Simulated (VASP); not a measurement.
# LuSe (Fm-3m) in VASP: a series of runs

Runs on LuSe. Level: PBEsol. Tasks: single point.

Everything below comes from runs of VASP 6.6.1. Logs are shortened: lines on timing, memory, paths and dates and some standing lists are left out, and cuts for length are marked.

### Step 1. The cell of the first run

It takes space group Fm-3m (No. 225, cubic). Conventional cell: a = 5.552 Å, b = 5.552 Å, c = 5.552 Å, α = 90.00°, β = 90.00°, γ = 90.00°. Within 3.7 Å of Lu (site symmetry m-3m) lie 6 Se at 2.78 Å. Se (site symmetry m-3m) has 6 Lu at 2.78 Å within 3.7 Å.

### Step 2. Single point, PBEsol

Contents of INCAR:

```
SYSTEM = LuSe
PREC = Accurate
ENCUT = 520
EDIFF = 1E-6
ISMEAR = -1
SIGMA = 0.08
LREAL = .FALSE.
LASPH = .TRUE.
NELM = 100
ALGO = Normal
ISIF = 2
LWAVE = .FALSE.
LCHARG = .FALSE.
GGA = PS
NBANDS = 22
```

Contents of KPOINTS:

```
regular mesh
0
G
  12 12 12
  0 0 0
```

Contents of POSCAR:

```
LuSe
1.0
    0.0000000000      2.7760669298      2.7760669298
    2.7760669298      0.0000000000      2.7760669298
    2.7760669298      2.7760669298      0.0000000000
Lu Se
1 1
Direct
    0.0000000000      0.0000000000      0.0000000000
    0.5000000000      0.5000000000      0.5000000000
```

Potentials or basis: VASP PAW PBE potentials, release 64 (Lu, Se).

Run with:

```sh
> cat potpaw_PBE.64/Lu/POTCAR potpaw_PBE.64/Se/POTCAR > POTCAR
> mpirun -np 1 vasp_std > vasp.out
```

OUTCAR:

```text
SYSTEM = LuSe
   PREC = Accurate
   ENCUT = 520
   EDIFF = 1E-6
   ISMEAR = -1
   LREAL = .FALSE.
   LASPH = .TRUE.
   NELM = 100
   ISIF = 2
   GGA = PS

 ion  position               nearest neighbor table
   1  0.000  0.000  0.000-   2 2.78   2 2.78   2 2.78   2 2.78   2 2.78   2 2.78
   2  0.500  0.500  0.500-   1 2.78   1 2.78   1 2.78   1 2.78   1 2.78   1 2.78

  LATTYP: Found a face centered cubic cell.
 ALAT       =     5.5521338596

  Lattice vectors:

 A1 = (   0.0000000000,   2.7760669298,   2.7760669298)
 A2 = (   2.7760669298,   0.0000000000,   2.7760669298)
 A3 = (   2.7760669298,   2.7760669298,   0.0000000000)

Analysis of symmetry for initial positions (statically):
=====================================================================
 Subroutine PRICEL returns:
 Original cell was already a primitive cell.

 Routine SETGRP: Setting up the symmetry group for a
 face centered cubic supercell.

 Subroutine GETGRP returns: Found 48 space group operations
 (whereof 48 operations were pure point group operations)
 out of a pool of 48 trial point group operations.

The static configuration has the point symmetry O_h .

Analysis of symmetry for dynamics (positions and initial velocities):
=====================================================================
 Subroutine PRICEL returns:
 Original cell was already a primitive cell.

 Routine SETGRP: Setting up the symmetry group for a
 face centered cubic supercell.

 Subroutine GETGRP returns: Found 48 space group operations
 (whereof 48 operations were pure point group operations)
 out of a pool of 48 trial point group operations.

The dynamic configuration has the point symmetry O_h .

 Subroutine INISYM returns: Found 48 space group operations
 (whereof 48 operations are pure point group operations),
 and found     1 'primitive' translations

----------------------------------------------------------------------------------------

                                     Primitive cell

  volume of cell :      42.7878

  direct lattice vectors                    reciprocal lattice vectors
     0.000000000  2.776066930  2.776066930    -0.180110931  0.180110931  0.180110931
     2.776066930  0.000000000  2.776066930     0.180110931 -0.180110931  0.180110931
     2.776066930  2.776066930  0.000000000     0.180110931  0.180110931 -0.180110931

  length of vectors
     3.925951502  3.925951502  3.925951502     0.311961284  0.311961284  0.311961284

  position of ions in fractional coordinates (direct lattice)
     0.000000000  0.000000000  0.000000000
     0.500000000  0.500000000  0.500000000

  ion indices of the primitive-cell ions
   primitive index   ion index
                 1           1
                 2           2

----------------------------------------------------------------------------------------

 KPOINTS: regular mesh

Automatic generation of k-mesh.
 Grid dimensions read from file:
 generate k-points for:   12   12   12

 Generating k-lattice:

  Cartesian coordinates                     Fractional coordinates (reciprocal lattice)
    -0.015009244  0.015009244  0.015009244     0.083333333  0.000000000  0.000000000
     0.015009244 -0.015009244  0.015009244     0.000000000  0.083333333  0.000000000
     0.015009244  0.015009244 -0.015009244     0.000000000  0.000000000  0.083333333

  Length of vectors
     0.025996774  0.025996774  0.025996774

  Shift w.r.t. Gamma in fractional coordinates (k-lattice)
     0.000000000  0.000000000  0.000000000

 Subroutine IBZKPT returns following result:
 ===========================================

 Found     72 irreducible k-points:

 Following reciprocal coordinates:
            Coordinates               Weight
  0.000000  0.000000  0.000000      1.000000
  0.083333  0.000000  0.000000      8.000000
  0.166667  0.000000  0.000000      8.000000
  0.250000  0.000000  0.000000      8.000000
  0.333333  0.000000  0.000000      8.000000
  0.416667  0.000000  0.000000      8.000000
[... 16 lines left out ...]
  0.500000  0.166667  0.000000     24.000000
 -0.416667  0.166667  0.000000     24.000000
 [... further k-points ...]
   k-points           NKPTS =     72   k-points in BZ     NKDIM =     72   number of bands    NBANDS=     22
   number of dos      NEDOS =    301   number of ions     NIONS =      2
   total plane-waves  NPLWV =  27000
   dimension x,y,z NGX =    30 NGY =   30 NGZ =   30
   dimension x,y,z NGXF=    60 NGYF=   60 NGZF=   60
   ions per type =               1   1
   NGX,Y,Z   is equivalent  to a cutoff of  12.70, 12.70, 12.70 a.u.
   NGXF,Y,Z  is equivalent  to a cutoff of  25.41, 25.41, 25.41 a.u.
 SYSTEM =  LuSe
   PREC   = accura    normal or accurate (medium, high low for compatibility)
   ISTART =      0    job   : 0-new  1-cont  2-samecut
   ICHARG =      2    charge: 1-file 2-atom 10-const
   ISPIN  =      1    spin polarized calculation?
   LNONCOLLINEAR =      F non collinear calculations
   LSORBIT =      F    spin-orbit coupling
   LASPH  =      T    aspherical Exc in radial PAW
   ENCUT  =  520.0 eV  38.22 Ry    6.18 a.u.   7.30  7.30  7.30*2*pi/ulx,y,z
   NELM   =    100;   NELMIN=  2; NELMDL= -5     # of ELM steps
   EDIFF  = 0.1E-05   stopping-criterion for ELM
   LREAL  =      F    real-space projection
   EDIFFG = 0.1E-04   stopping-criterion for IOM
   NSW    =      0    number of steps for IOM
   IBRION =     -1    ionic relax: 0-MD 1-quasi-New 2-CG
   NFREE  =      0    steps in history (QN), initial steepest desc. (CG)
   ISIF   =      2    stress and relaxation
   ISYM   =      2    0-nonsym 1-usesym 2-fastsym
   POTIM  = 0.5000    time-step for ionic-motion
   TEBEG  =    0.0;   TEEND  =   0.0 temperature during run
   PSTRESS=    0.0 pullay stress
   NELECT =      31.0000    total number of electrons
   NUPDOWN=      -1.0000    fix difference up-down
   EMIN   =  10.00;   EMAX   =-10.00  energy-range for DOS
   EFERMI =   0.00;   METHOD = LEGACY
   ISMEAR =    -1;   SIGMA  =   0.08  broadening in eV -4-tet -1-fermi 0-gaus
   EFERMI_NEDOS =   21; number of points for ismear=-14 and -15
   IALGO  =     38    algorithm
   IMIX   =      4    mixing-type and parameters
     AMIX     =   0.40;   BMIX     =  1.00
     AMIX_MAG =   1.60;   BMIX_MAG =  1.00
  volume/ion in A,a.u.               =      21.39       144.37
  Fermi-wavevector in a.u.,A,eV,Ry     =   1.470355  2.778568 29.415022  2.161943
  Thomas-Fermi vector in A             =   2.585622
   LORBIT       =      0    0 simple, 1 ext, 2 COOP (PROOUT), +10 PAW based schemes
   GGA     = PS    functional components
   LHFCALC =     F    Hartree Fock is set to
   AEXX    =    0.0000 exact exchange contribution
   IVDW    =     0    specifies the selected vdW correction
   LEPSILON=     F    determine dielectric tensor
   LRPA    =     F    only Hartree local field effects (RPA)
 non-spin polarized calculation
  energy-cutoff  :      520.00
  volume of cell :       42.79
 maximum number of plane-waves:      1179
 NGX is ok and might be reduce to    30
   NGX = 15   NGY = 15   NGZ = 15

 number of electron      30.9999991 magnetization

 Free energy of the ion-electron system (eV)
  ---------------------------------------------------
  ext. energy  EPLUGINS =         0.00000000
  ---------------------------------------------------
  free energy    TOTEN  =       -12.04408894 eV

  energy without entropy =      -12.02824707  energy(sigma->0) =      -12.03616801

 E-fermi :   5.8293     XC(G=0): -11.3134

 val. band max:        5.7876802379   @ k =  -0.0833   0.0833   0.0000
 cond. band min:       5.8472010448   @ k =  -0.0833   0.0833   0.0000
 fundamental gap:      0.0595208068
 Fermi energy:         5.8293186800

 k-point     1 :       0.0000    0.0000    0.0000
  band No.  band energies     occupation
      1     -51.4651      2.00000
      2     -22.1351      2.00000
      3     -22.1351      2.00000
      4     -22.1351      2.00000
      5     -10.0873      2.00000
      6      -0.3685      2.00000
[... 14 lines left out ...]
     21       6.5058      0.00043
     22      12.3489      0.00000

 k-point     2 :       0.0833    0.0000    0.0000
  band No.  band energies     occupation
      1     -51.4648      2.00000
      2     -22.1495      2.00000
      3     -22.1362      2.00000
      4     -22.1362      2.00000
      5     -10.0111      2.00000
      6      -0.3839      2.00000
[... 14 lines left out ...]
     21       6.8817      0.00000
     22      12.6810      0.00000

 k-point     3 :       0.1667    0.0000    0.0000
  band No.  band energies     occupation
      1     -51.4638      2.00000
      2     -22.1883      2.00000
      3     -22.1391      2.00000
      4     -22.1391      2.00000
      5      -9.7955      2.00000
      6      -0.4459      2.00000
[... 14 lines left out ...]
     21       8.0779      0.00000
     22      13.4979      0.00000

 k-point     4 :       0.2500    0.0000    0.0000
  band No.  band energies     occupation
      1     -51.4624      2.00000
      2     -22.2403      2.00000
      3     -22.1429      2.00000
      4     -22.1429      2.00000
      5      -9.4801      2.00000
      6      -0.6649      2.00000
[... 14 lines left out ...]
     21       9.3655      0.00000
     22      13.5112      0.00000

 k-point     5 :       0.3333    0.0000    0.0000
  band No.  band energies     occupation
      1     -51.4611      2.00000
      2     -22.2915      2.00000
      3     -22.1468      2.00000
      4     -22.1468      2.00000
      5      -9.1331      2.00000
      6      -1.2377      2.00000
[... 14 lines left out ...]
     21      10.3305      0.00000
     22      13.1959      0.00000

 k-point     6 :       0.4167    0.0000    0.0000
  band No.  band energies     occupation
      1     -51.4601      2.00000
      2     -22.3283      2.00000
      3     -22.1496      2.00000
      4     -22.1496      2.00000
      5      -8.8516      2.00000
      6      -1.7912      2.00000
[... 14 lines left out ...]
     21      11.2967      0.00000
     22      12.9211      0.00000

 k-point     7 :       0.5000    0.0000    0.0000
  band No.  band energies     occupation
      1     -51.4597      2.00000
      2     -22.3417      2.00000
      3     -22.1506      2.00000
      4     -22.1506      2.00000
      5      -8.7410      2.00000
      6      -2.0027      2.00000
[... 324 lines left out ...]
      6      -0.5565      2.00000
[... 14 lines left out ...]
     21      11.2727      0.00000
     22      13.8879      0.00000

 k-point    21 :       0.3333    0.1667    0.0000
  band No.  band energies     occupation
      1     -51.4610      2.00000
      2     -22.2562      2.00000
      3     -22.1631      2.00000
      4     -22.1610      2.00000
      5      -9.2869      2.00000
      6      -0.8282      2.00000
[... 14 lines left out ...]
     21      11.4065      0.00000
     22      13.2067      0.00000

 k-point    22 :       0.4167    0.1667    0.0000
  band No.  band energies     occupation
      1     -51.4599      2.00000
      2     -22.2931      2.00000
      3     -22.1692      2.00000
      4     -22.1648      2.00000
      5      -9.0325      2.00000
      6      -1.2064      2.00000
[... 14 lines left out ...]
     21      10.8213      0.00000
     22      12.9266      0.00000

 k-point    23 :       0.5000    0.1667    0.0000
  band No.  band energies     occupation
      1     -51.4592      2.00000
      2     -22.3154      2.00000
      3     -22.1781      2.00000
      4     -22.1629      2.00000
      5      -8.8524      2.00000
      6      -1.5029      2.00000
[... 14 lines left out ...]
     21      11.0598      0.00000
     22      12.5989      0.00000

 k-point    24 :      -0.4167    0.1667    0.0000
  band No.  band energies     occupation
      1     -51.4591      2.00000
      2     -22.3180      2.00000
      3     -22.1849      2.00000
      4     -22.1577      2.00000
      5      -8.8098      2.00000
      6      -1.5859      2.00000
[... 14 lines left out ...]
     21      11.3831      0.00000
     22      13.2128      0.00000

 [... further k-points ...]

------------------------ aborting loop because EDIFF is reached ----------------------------------------

  FORCE on cell =-STRESS in cart. coord.  units (eV):
  Direction    XX          YY          ZZ          XY          YZ          ZX
  --------------------------------------------------------------------------------------
  -------------------------------------------------------------------------------------
  Total        0.1010386      0.1010386      0.1010386      0.0000000      0.0000000      0.0000000
  in kB        3.7833632      3.7833632      3.7833632      0.0000000      0.0000000      0.0000000
  external PRESSURE =       3.7833632 kB  Pullay stress =       0.0000000 kB

 VOLUME and BASIS-vectors are now :
 -----------------------------------------------------------------------------
  energy-cutoff  :      520.00
  volume of cell :       42.79
      direct lattice vectors                 reciprocal lattice vectors
     0.000000000  2.776066930  2.776066930    -0.180110931  0.180110931  0.180110931
     2.776066930  0.000000000  2.776066930     0.180110931 -0.180110931  0.180110931
     2.776066930  2.776066930  0.000000000     0.180110931  0.180110931 -0.180110931

 POSITION                                       TOTAL-FORCE (eV/Angst)
 -----------------------------------------------------------------------------------
      0.00000      0.00000      0.00000         0.000000      0.000000     -0.000000
      2.77607      2.77607      2.77607        -0.000000     -0.000000      0.000000
 -----------------------------------------------------------------------------------
    total drift:                               -0.000000      0.000000      0.000000

  FREE ENERGIE OF THE ION-ELECTRON SYSTEM (eV)
  ---------------------------------------------------
  free  energy   TOTEN  =       -12.0440889446 eV

  energy  without entropy=      -12.0282470697  energy(sigma->0) =      -12.03616801
```

It took 72 s on 1 thread of Intel Xeon Platinum 8259CL at 2.50GHz (Skylake/Cascade Lake), shared host; peak memory 0.23 GiB.

Results:

```
Free energy            : -12.0441 eV
Pressure               : 0.4 GPa
Band gap on the k mesh : zero (an odd number of electrons rules out a gap without spin polarisation)
```

Levels at points of the mesh, in eV from the Fermi level:
| k point | band 12 | band 13 | band 14 | band 15 | band 16 | band 17 | band 18 | band 19 | band 20 | band 21 |
| --- | --- | --- | --- | --- | --- | --- | --- | --- | --- | --- |
| (0.00, 0.00, 0.00) | -6.01 | -2.91 | -2.91 | -2.91 | -0.26 | -0.26 | -0.26 | 0.35 | 0.68 | 0.68 |
| (0.50, 0.00, 0.00) | -6.01 | -6.01 | -5.20 | -5.20 | 1.61 | 2.63 | 2.74 | 2.74 | 5.59 | 5.59 |
| (0.50, 0.50, 0.00) | -6.04 | -6.01 | -4.04 | -4.04 | -2.46 | 1.17 | 1.98 | 3.82 | 3.82 | 4.27 |

Caveat: the PAW data sets were made with another functional, which shifts forces and pressure a little; spin-orbit coupling is left out, which moves the levels of the heavy elements; an odd number of electrons without spin polarisation forces a metal; a magnetic or distorted state may lie lower.

### Step 3. Single point, PBEsol

Contents of INCAR:

```
SYSTEM = LuSe
ALGO     = Normal         ! electronic algorithm
EDIFF    = 1E-6           ! SCF threshold, eV
ENCUT    = 520            ! plane-wave cutoff, eV
GGA      = PS             ! functional
ISIF     = 2              ! what is computed and relaxed
ISMEAR   = -1             ! smearing method
LASPH    = .True.         ! aspherical terms in the spheres
LCHARG   = .True.         ! write CHGCAR
LELF     = .True.         ! ELF
LREAL    = .False.        ! projectors in reciprocal space
LVHAR    = .True.       
LWAVE    = .False.        ! write WAVECAR
NBANDS   = 22             ! bands
NELM     = 100            ! most SCF steps
PREC     = Accurate       ! precision mode
SIGMA    = 0.08           ! smearing width, eV
```

Contents of KPOINTS:

```
k-points
0
Gamma
  18 18 18
  0 0 0
```

POSCAR is that of step 2.

Potentials or basis: VASP PAW PBE potentials, release 64 (Lu, Se).

Run with:

```sh
> cat potpaw_PBE.64/Lu/POTCAR potpaw_PBE.64/Se/POTCAR > POTCAR
> mpirun -np 1 vasp_std > vasp.out
```

It took 3.2 min on 1 thread of Intel Xeon Platinum 8259CL at 2.50GHz (Skylake/Cascade Lake), shared host; peak memory 0.34 GiB.

Results (log left out):

```
Free energy            : -12.0411 eV
Pressure               : 0.4 GPa
Band gap on the k mesh : zero (an odd number of electrons rules out a gap without spin polarisation)
```

Levels at points of the mesh, in eV from the Fermi level:
```
           k point  band 12  band 13  band 14  band 15  band 16  band 17  band 18  band 19  band 20  band 21
(0.00, 0.00, 0.00)    -6.01    -2.90    -2.90    -2.90    -0.25    -0.25    -0.25     0.36     0.68     0.68
(0.50, 0.00, 0.00)    -6.00    -6.00    -5.20    -5.20     1.61     2.64     2.74     2.74     5.60     5.60
(0.50, 0.50, 0.00)    -6.03    -6.01    -4.03    -4.03    -2.46     1.17     1.98     3.83     3.83     4.27
```

Caveat: the PAW data sets were made with another functional, which shifts forces and pressure a little; spin-orbit coupling is left out, which moves the levels of the heavy elements; an odd number of electrons without spin polarisation forces a metal; a magnetic or distorted state may lie lower.

(Part 1 of 2 ends here.)

The gap in the log of VASP goes by the Fermi energy; the results here count the filled bands.